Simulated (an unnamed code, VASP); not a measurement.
## H12C35 (amorphous C:H with 26 at. % H): VASP beside the unnamed code

One calculation is typed for both programs; each brings its own data sets. How far apart do they land? Of the first pair: The structure shown is the start of the unnamed-code relaxation below; VASP solves that cell, so the two are compared at the walk's first step.

Main program and level: unnamed code; plane waves, with VASP 6.6.1 beside it; PBE with D3(BJ).

**1. The starting structure**

The cell holds 94 atoms: 70 C and 24 H. Cell: a = 9.137 Å, b = 9.137 Å, c = 9.137 Å, α = 90.0°, β = 90.0°, γ = 90.0°. 94 atoms (70 C, 24 H) packed at random and pushed apart as soft spheres at 1.88 g/cm^3; MD (Langevin at fixed volume unless said) with the MACE-MP-0b2 small potential (Batatia et al., arXiv:2401.00096), steps of 0.6 fs: 0.273 ps at 4500 K, 4500 to 2700 K in 0.273 ps, 2700 to 300 K in 0.78 ps; then atoms relaxed.

**2. The unnamed code: relaxation, PBE with D3(BJ)**

The unnamed code runs on its default PAW (the set named soft_2) files.

The two programs are compared at the cell with which this relaxation starts, whose forces are those of its first step.

Input file input.yaml:

```yaml
crystal:
  lattice:
    - [9.13689, 0.0, 0.0]
    - [0.0, 9.13689, 0.0]
    - [0.0, 0.0, 9.13689]
  atoms:
    - { symbol: C, position: [0.8203, 0.68302, 0.5273] }
    - { symbol: C, position: [0.96703, 0.46015, 0.56373] }
    - { symbol: C, position: [0.36379, 0.24188, 0.51934] }
    - { symbol: C, position: [0.21312, 0.03922, 0.75873] }
    - { symbol: C, position: [0.82365, 0.36433, 0.53232] }
    - { symbol: C, position: [0.9594, 0.62918, 0.56489] }
    - { symbol: C, position: [0.23644, 0.3001, 0.29831] }
    - { symbol: C, position: [0.38954, 0.13062, 0.13003] }
    - { symbol: C, position: [0.76306, 0.52537, 0.33499] }
    - { symbol: C, position: [0.61354, 0.31601, 0.90442] }
    - { symbol: C, position: [0.76438, 0.68572, 0.3693] }
    - { symbol: C, position: [0.3446, 0.35916, 0.63092] }
    - { symbol: C, position: [0.889, 0.98933, 0.10316] }
    - { symbol: C, position: [0.49074, 0.72026, 0.22553] }
    - { symbol: C, position: [0.65905, 0.90628, 0.2467] }
    - { symbol: C, position: [0.77934, 0.39524, 0.70205] }
    - { symbol: C, position: [0.85389, 0.45579, 0.21224] }
    - { symbol: C, position: [0.10807, 0.277, 0.92066] }
    - { symbol: C, position: [0.24756, 0.1862, 0.42386] }
    - { symbol: C, position: [0.04719, 0.61157, 0.0469] }
    - { symbol: C, position: [0.09713, 0.37899, 0.33455] }
    - { symbol: C, position: [0.37107, 0.74744, 0.15347] }
    - { symbol: C, position: [0.61834, 0.2853, 0.23224] }
    - { symbol: C, position: [0.60516, 0.70932, 0.96101] }
    - { symbol: C, position: [0.96262, 0.34458, 0.27372] }
    - { symbol: C, position: [0.00092, 0.26311, 0.81928] }
    - { symbol: C, position: [0.0873, 0.98463, 0.30473] }
    - { symbol: C, position: [0.58074, 0.76187, 0.61328] }
    - { symbol: C, position: [0.19202, 0.0447, 0.41961] }
    - { symbol: C, position: [0.53747, 0.81274, 0.48054] }
[... 58 atom lines left out ...]
    - { symbol: H, position: [0.61433, 0.11731, 0.07223] }
    - { symbol: H, position: [0.10837, 0.74652, 0.31837] }
    - { symbol: H, position: [0.84963, 0.74116, 0.30447] }
    - { symbol: H, position: [0.25025, 0.92655, 0.0725] }
    - { symbol: H, position: [0.53713, 0.23118, 0.93864] }
    - { symbol: H, position: [0.83963, 0.37453, 0.95514] }
kpoints:
  mp_grid: { grid: [1, 1, 1] }
hamiltonian:
  xc: pbe
  dispersion: d3bj
scf:
  occupations: { method: fermi_dirac, width: 0.025 }
output:
  forces: true
relax:
  f_tol: 0.04
  max_steps: 250
  cell: {}
```

Run with:

```sh
$ dft run input.yaml --threads 4 --pin off --max-ram 8192MiB --backend cpu --events-out ev --progress --plain --runs-dir out
```

Numbers of over 12 decimals in the logs are rounded to 6 here.

What it wrote:

```text
Engine: dft, x86_64-unknown-linux-gnu
Pseudopotentials: kind: paw
Pseudopotential: C, paw, valence charge 4, recommended cutoff 420 eV (normal), C.paw
Pseudopotential: H, paw, valence charge 1, recommended cutoff 420 eV (normal), H.paw
Functional definition: PBE
  parameter kappa = 0.804
  parameter beta = 0.066725
  exchange = pbe_x(kappa = kappa, mu = beta*pi^2/3)
  correlation = pbe_c(beta = beta)
Crystal: 94 atoms, lattice volume = 762.773 Å³
Basis set: ecut = 420 eV, 14939 PW (Γ), exchange–correlation on 128×128×128 points (8 copies of the dense FFT grid, shifted against one another)
Bands: 246, of which v1, the nominal top of the filled ones, is band 152 counted from 1 (151 counted from 0)
Symmetry: 1 space group operations
Space group: P1 (ITA 1), of the structure as read, at distance tolerance 9.1e-5 Å
k-points: 1
Non-local potential: C, projectors of the file, l = 0: 2, l = 1: 2, l = 2: 1
Non-local potential: H, projectors of the file, l = 0: 2, l = 1: 1
PAW form: soft (Blöchl's): semilocal exchange-correlation on the pseudo side does not see the compensation charge
PAW one-centre angular grid: C, 110 points (default); XC on 64 Gauss nodes
PAW one-centre angular grid: H, 110 points (default); XC on 64 Gauss nodes
Initial density: superposition of atomic densities (neutral atoms: chi_scale 0, normalization atom), corrected by the library's trained network
Initial wavefunctions: pseudopotential atomic-orbital guess
Functional: x = pbe(κ = 0.804, μ = 0.219515), c = pbe(β = 0.066725)
SCF iter   1: F=—  HF=-17907.060851 eV  |F-HF|=—  |Δ(HF+E_count)|=         —  Δρ=1.56e-2  dr2=4.16e0  ethr=1.77e-3  ⟨swp⟩=6.0  Hψ=1005  notcnv=0  defer=78
preconditioner: auto → LDOS  [insulator: Δε(μ)=0.099 eV  Ē_g=14.880 eV  σ=0.025 eV  W_gap=0.76  n_scr=170 (ndim 8)  ℏωp=23.4 eV  f_vac=0.075  D(μ)=16.95/eV (n_scr^D=92)  ε∞_Penn≈3.5  β→1.0]
SCF iter   2: F=—  HF=-17906.912743 eV  |F-HF|=—  |Δ(HF+E_count)|=   1.48e-1  Δρ=1.21e-2  dr2=2.57e0  ethr=1.37e-3  ⟨swp⟩=3.0  Hψ=399  notcnv=0  defer=82
SCF iter   3: F=—  HF=-17906.702825 eV  |F-HF|=—  |Δ(HF+E_count)|=   2.10e-1  Δρ=4.76e-3  dr2=3.48e-1  ethr=8.45e-4  ⟨swp⟩=2.0  Hψ=253  notcnv=0  defer=82
SCF iter   4: F=—  HF=-17906.675063 eV  |F-HF|=—  |Δ(HF+E_count)|=   2.78e-2  Δρ=2.48e-3  dr2=9.59e-2  ethr=1.14e-4  ⟨swp⟩=2.0  Hψ=295  notcnv=0  defer=82
SCF iter   5: F=—  HF=-17906.668745 eV  |F-HF|=—  |Δ(HF+E_count)|=   6.32e-3  Δρ=1.63e-3  dr2=3.85e-2  ethr=3.15e-5  ⟨swp⟩=2.0  Hψ=175  notcnv=0  defer=82
SCF iter   6: F=—  HF=-17906.666352 eV  |F-HF|=—  |Δ(HF+E_count)|=   2.39e-3  Δρ=1.25e-3  dr2=2.16e-2  ethr=1.27e-5  ⟨swp⟩=2.0  Hψ=190  notcnv=0  defer=82
SCF iter   7: F=—  HF=-17906.664840 eV  |F-HF|=—  |Δ(HF+E_count)|=   1.51e-3  Δρ=9.20e-4  dr2=1.09e-2  ethr=7.11e-6  ⟨swp⟩=2.0  Hψ=191  notcnv=0  defer=82
SCF iter   8: F=—  HF=-17906.664215 eV  |F-HF|=—  |Δ(HF+E_count)|=   6.25e-4  Δρ=7.29e-4  dr2=6.71e-3  ethr=3.57e-6  ⟨swp⟩=2.0  Hψ=165  notcnv=0  defer=82
SCF iter   9: F=—  HF=-17906.663775 eV  |F-HF|=—  |Δ(HF+E_count)|=   4.40e-4  Δρ=5.47e-4  dr2=3.80e-3  ethr=2.21e-6  ⟨swp⟩=2.0  Hψ=166  notcnv=0  defer=82
SCF iter  10: F=—  HF=-17906.663431 eV  |F-HF|=—  |Δ(HF+E_count)|=   3.43e-4  Δρ=3.56e-4  dr2=1.48e-3  ethr=1.25e-6  ⟨swp⟩=2.0  Hψ=258  notcnv=0  defer=82
SCF iter  11: F=—  HF=-17906.663250 eV  |F-HF|=—  |Δ(HF+E_count)|=   1.81e-4  Δρ=2.21e-4  dr2=5.66e-4  ethr=4.87e-7  ⟨swp⟩=2.0  Hψ=279  notcnv=0  defer=82
SCF iter  12: F=—  HF=-17906.663170 eV  |F-HF|=—  |Δ(HF+E_count)|=   8.01e-5  Δρ=1.30e-4  dr2=1.82e-4  ethr=1.86e-7  ⟨swp⟩=3.0  Hψ=316  notcnv=0  defer=82
SCF iter  13: F=—  HF=-17906.663155 eV  |F-HF|=—  |Δ(HF+E_count)|=   1.47e-5  Δρ=7.35e-5  dr2=5.37e-5  ethr=5.99e-8  ⟨swp⟩=3.0  Hψ=316  notcnv=0  defer=82
SCF iter  14: F=—  HF=-17906.664437 eV  |F-HF|=—  |Δ(HF+E_count)|=   1.28e-3  Δρ=4.65e-5  dr2=2.46e-5  ethr=1.77e-8  ⟨swp⟩=2.0  Hψ=365  notcnv=0  defer=82
SCF iter  15: F=—  HF=-17906.664435 eV  |F-HF|=—  |Δ(HF+E_count)|=   1.47e-6  Δρ=2.69e-5  dr2=8.03e-6  ethr=8.08e-9  ⟨swp⟩=3.0  Hψ=352  notcnv=0  defer=82
SCF iter  16: F=—  HF=-17906.664434 eV  |F-HF|=—  |Δ(HF+E_count)|=   5.84e-7  Δρ=1.68e-5  dr2=3.29e-6  ethr=2.64e-9  ⟨swp⟩=3.0  Hψ=312  notcnv=0  defer=82
SCF iter  17: F=—  HF=-17906.664434 eV  |F-HF|=—  |Δ(HF+E_count)|=   1.06e-7  Δρ=1.21e-5  dr2=1.79e-6  ethr=1.08e-9  ⟨swp⟩=2.0  Hψ=168  notcnv=0  defer=82
SCF iter  18: F=—  HF=-17906.664434 eV  |F-HF|=—  |Δ(HF+E_count)|=   7.58e-8  Δρ=8.56e-6  dr2=8.99e-7  ethr=5.89e-10  ⟨swp⟩=3.0  Hψ=282  notcnv=0  defer=82
SCF iter  19: F=—  HF=-17906.664434 eV  |F-HF|=—  |Δ(HF+E_count)|=   5.19e-8  Δρ=5.76e-6  dr2=3.99e-7  ethr=2.96e-10  ⟨swp⟩=2.0  Hψ=176  notcnv=0  defer=82
SCF iter  20: F=—  HF=-17906.664434 eV  |F-HF|=—  |Δ(HF+E_count)|=   1.86e-8  Δρ=4.36e-6  dr2=2.27e-7  ethr=1.31e-10  ⟨swp⟩=3.0  Hψ=284  notcnv=0  defer=82
[...]
atom  87  H      0.00038390     0.00101268     0.00007498
  atom  88  H     -0.00591461    -0.00432839    -0.00275753
  atom  89  H      0.00064321    -0.00114854    -0.00279038
  atom  90  H      0.00041103     0.00022596    -0.00015097
  atom  91  H      0.00134245     0.00092188     0.00032139
  atom  92  H      0.00311071     0.00198890    -0.00132736
  atom  93  H     -0.00010292    -0.00166910    -0.00038585
  atom  94  H      0.00048323     0.00000519     0.00056644
  max |Σ_I F_I| component: 8.76e-6 eV/Å
--- Stress (GPa, compression-positive) ---
        0.000819       0.002543      -0.005647
        0.002543      -0.004197       0.002041
       -0.005647       0.002041      -0.012311
  P = ⅓ Tr σ = -0.0052 GPa (-0.052 kbar)
--- Relaxed structure (34 steps of the walk, 32 accepted, 2 SCFs on fresh bases) ---
  F+E_penalty+E_count = -17914.78146775 eV   max|allowed force component| = 1.525e-2 eV/Å   (the final SCF, on the basis selected at the relaxed cell)
  cell:  # Å, volume = 725.2096 Å³
    - [8.970549, -0.153191, -0.00712393]
    - [-0.153191, 8.993000, -0.213651]
    - [-0.00712393, -0.213651, 8.997296]
  atoms:
    - { symbol: C, position: [0.823819, 0.657552, 0.484850] }
    - { symbol: C, position: [0.960296, 0.453432, 0.576720] }
    - { symbol: C, position: [0.338996, 0.241820, 0.540337] }
    - { symbol: C, position: [0.272032, 0.026420, 0.798454] }
    - { symbol: C, position: [0.817369, 0.364345, 0.525728] }
    - { symbol: C, position: [0.955896, 0.627449, 0.570504] }
    - { symbol: C, position: [0.262759, 0.391743, 0.287982] }
    - { symbol: C, position: [0.367530, 0.171494, 0.132146] }
    - { symbol: C, position: [0.789456, 0.540392, 0.338320] }
    - { symbol: C, position: [0.613896, 0.290064, 0.891637] }
    - { symbol: C, position: [0.770418, 0.706328, 0.338511] }
    - { symbol: C, position: [0.328540, 0.349601, 0.669876] }
    - { symbol: C, position: [0.883287, 0.994091, 0.089260] }
    - { symbol: C, position: [0.507042, 0.712407, 0.207589] }
    - { symbol: C, position: [0.652032, 0.924263, 0.228006] }
    - { symbol: C, position: [0.773862, 0.371077, 0.690466] }
    - { symbol: C, position: [0.871501, 0.455611, 0.208163] }
    - { symbol: C, position: [0.068448, 0.287470, 0.965478] }
    - { symbol: C, position: [0.225493, 0.147703, 0.493425] }
    - { symbol: C, position: [0.059999, 0.626773, 0.069944] }
    - { symbol: C, position: [0.117621, 0.411218, 0.347959] }
    - { symbol: C, position: [0.386435, 0.742601, 0.133961] }
    - { symbol: C, position: [0.615196, 0.300428, 0.236996] }
    - { symbol: C, position: [0.605944, 0.700606, 0.936322] }
[...]
- { symbol: C, position: [0.921617, 0.575222, 0.101409] }
    - { symbol: C, position: [0.068459, 0.887981, 0.909047] }
    - { symbol: C, position: [0.736620, 0.359638, 0.148795] }
    - { symbol: C, position: [0.101546, 0.448427, 0.493335] }
    - { symbol: C, position: [0.485514, 0.063752, 0.403573] }
    - { symbol: C, position: [0.850330, 0.218265, 0.442741] }
    - { symbol: C, position: [0.176743, 0.905043, 0.772933] }
    - { symbol: C, position: [0.555314, 0.442736, 0.907976] }
    - { symbol: H, position: [0.373979, 0.430807, 0.066423] }
    - { symbol: H, position: [0.706402, 0.00299295, 0.785396] }
    - { symbol: H, position: [0.803577, 0.116594, 0.488442] }
    - { symbol: H, position: [0.419591, 0.331199, 0.746217] }
    - { symbol: H, position: [0.242754, 0.110515, 0.881435] }
    - { symbol: H, position: [0.315212, 0.077432, 0.187542] }
    - { symbol: H, position: [0.792717, 0.821822, 0.872150] }
    - { symbol: H, position: [0.364647, 0.050147, 0.725094] }
    - { symbol: H, position: [0.430332, 0.531903, 0.559178] }
    - { symbol: H, position: [0.226273, 0.325430, 0.731128] }
    - { symbol: H, position: [0.363947, 0.433341, 0.343411] }
    - { symbol: H, position: [0.828219, 0.638223, 0.065594] }
    - { symbol: H, position: [0.598363, 0.207203, 0.662418] }
    - { symbol: H, position: [0.154955, 0.564214, 0.104757] }
    - { symbol: H, position: [0.958234, 0.492318, 0.820375] }
    - { symbol: H, position: [0.518934, 0.736883, 0.679146] }
    - { symbol: H, position: [0.367254, 0.582163, 0.740050] }
    - { symbol: H, position: [0.357443, 0.142151, 0.013835] }
    - { symbol: H, position: [0.595383, 0.132495, 0.065517] }
    - { symbol: H, position: [0.132450, 0.759029, 0.276816] }
    - { symbol: H, position: [0.858705, 0.758208, 0.274031] }
    - { symbol: H, position: [0.303101, 0.931098, 0.041485] }
    - { symbol: H, position: [0.528908, 0.208490, 0.921931] }
    - { symbol: H, position: [0.829036, 0.386972, 0.947122] }
```

It took 2.4 min on 4 threads of Intel Xeon Platinum 8375C at 2.90GHz (Ice Lake), shared host; peak memory 0.92 GiB.

In the SCF lines HF is the Harris–Foulkes energy and dr2 the Hartree energy of the density residual, in eV; the loop may stop once dr2 is under the threshold and the program's other checks hold. Hψ counts applications of the Hamiltonian.

**3. VASP: single point, PBE with D3(BJ), start cell, pair 1**

The same cell, functional, mesh and smearing now go to VASP, with its own data sets.

Lines of VASP's logs that name or quote its potential files are left out.

Input file INCAR:

```
SYSTEM = H12C35
PREC = Accurate
ENCUT = 520
EDIFF = 1E-06
NELM = 120
ISMEAR = -1
SIGMA = 0.025
LREAL = Auto
ALGO = Normal
GGA = PE
IVDW = 12
NBANDS = 224
LORBIT = 11
LWAVE = .FALSE.
LCHARG = .FALSE.
ISIF = 2
LASPH = .TRUE.
GGA_COMPAT = .FALSE.
EFERMI = MIDGAP
NCORE = 2
```

Input file POSCAR:

```
H12C35
1.0
    9.1368900000      0.0000000000      0.0000000000
    0.0000000000      9.1368900000      0.0000000000
    0.0000000000      0.0000000000      9.1368900000
C H
70 24
Direct
    0.8203009996      0.6830223413      0.5273019594
    0.9670248848      0.4601456294      0.5637257316
    0.3637889917      0.2418766123      0.5193452039
    0.2131250349      0.0392146562      0.7587264376
    0.8236500604      0.3643252792      0.5323146060
    0.9593964686      0.6291746973      0.5648858638
    0.2364371247      0.3001021135      0.2983071921
    0.3895417368      0.1306243153      0.1300333045
    0.7630605162      0.5253647576      0.3349936357
    0.6135348023      0.3160046799      0.9044215264
    0.7643848180      0.6857147235      0.3693050918
    0.3446030323      0.3591594076      0.6309148955
    0.8890005242      0.9893300675      0.1031642058
    0.4907359069      0.7202560171      0.2255253155
    0.6590535729      0.9062821157      0.2467031999
    0.7793352005      0.3952438959      0.7020550756
    0.8538901092      0.4557896615      0.2122385188
    0.1080674059      0.2769979720      0.9206633767
    0.2475568820      0.1862012129      0.4238641376
    0.0471933010      0.6115647666      0.0468977956
    0.0971337074      0.3789911009      0.3345449053
    0.3710671793      0.7474425105      0.1534657854
    0.6183395006      0.2853049561      0.2322453264
    0.6051621504      0.7093223186      0.9610053311
    0.9626251383      0.3445811430      0.2737255237
    0.0009193500      0.2631092199      0.8192831478
    0.0872944733      0.9846348156      0.3047316975
    0.5807446516      0.7618675501      0.6132830755
    0.1920237630      0.0446979224      0.4196066714
    0.5374695328      0.8127382512      0.4805354995
[... 58 atom lines left out ...]
    0.6143337613      0.1173046846      0.0722346444
    0.1083738559      0.7465231605      0.3183687228
    0.8496326431      0.7411602854      0.3044690261
    0.2502492642      0.9265515947      0.0724973158
    0.5371302489      0.2311836960      0.9386344807
    0.8396292393      0.3745256865      0.9551390024
```

Input file KPOINTS:

```
Automatic mesh
0
Gamma
1 1 1
0 0 0
```

The projector-augmented-wave data sets are C and H (PBE family, release 64).

Run with:

```sh
$ mpirun -np 8 vasp_gam
```

What it wrote:

```text
[banner, memory and clock lines left out]
running    8 mpi-ranks, on    1 nodes
[...]
LDA part: xc-table for (Slater+PW92), standard interpolation
 POSCAR, INCAR and KPOINTS ok, starting setup
[...]
entering main loop
       N       E                     dE             d eps       ncg     rms          rms(c)
DAV:   1     0.196637940259E+04    0.19664E+04   -0.16903E+05   448   0.132E+03
DAV:   2    -0.520905825447E+03   -0.24873E+04   -0.23385E+04   552   0.308E+02
DAV:   3    -0.715199737106E+03   -0.19429E+03   -0.18928E+03   560   0.841E+01
DAV:   4    -0.720435392958E+03   -0.52357E+01   -0.51914E+01   576   0.147E+01
[...]
DAV:  20    -0.675571509166E+03   -0.10322E-04   -0.15682E-05   480   0.970E-03    0.642E-03
DAV:  21    -0.675571510518E+03   -0.13517E-05   -0.26368E-06   432   0.429E-03    0.361E-03
DAV:  22    -0.675571510890E+03   -0.37198E-06   -0.60513E-07   336   0.206E-03
   1 F= -.68691022E+03 E0= -.68688175E+03  d E =-.569503E-01
```

(Continued in part 2 of 2.)

[Lines on the potential files, build, host, timing and source positions are cut from VASP's logs without a mark.]

[Logs are printed without paths, hosts, clocks, repeated set-up lines and the standing remarks that a program may print on its own settings, such as how far it seeks lower states.]

[Hosts, paths, dates, database ids (printed as entryN), source tags and the programs' standing remarks are cut or masked in the printed files.]

[VASP runs that did not converge can be left out without a line of their own.]
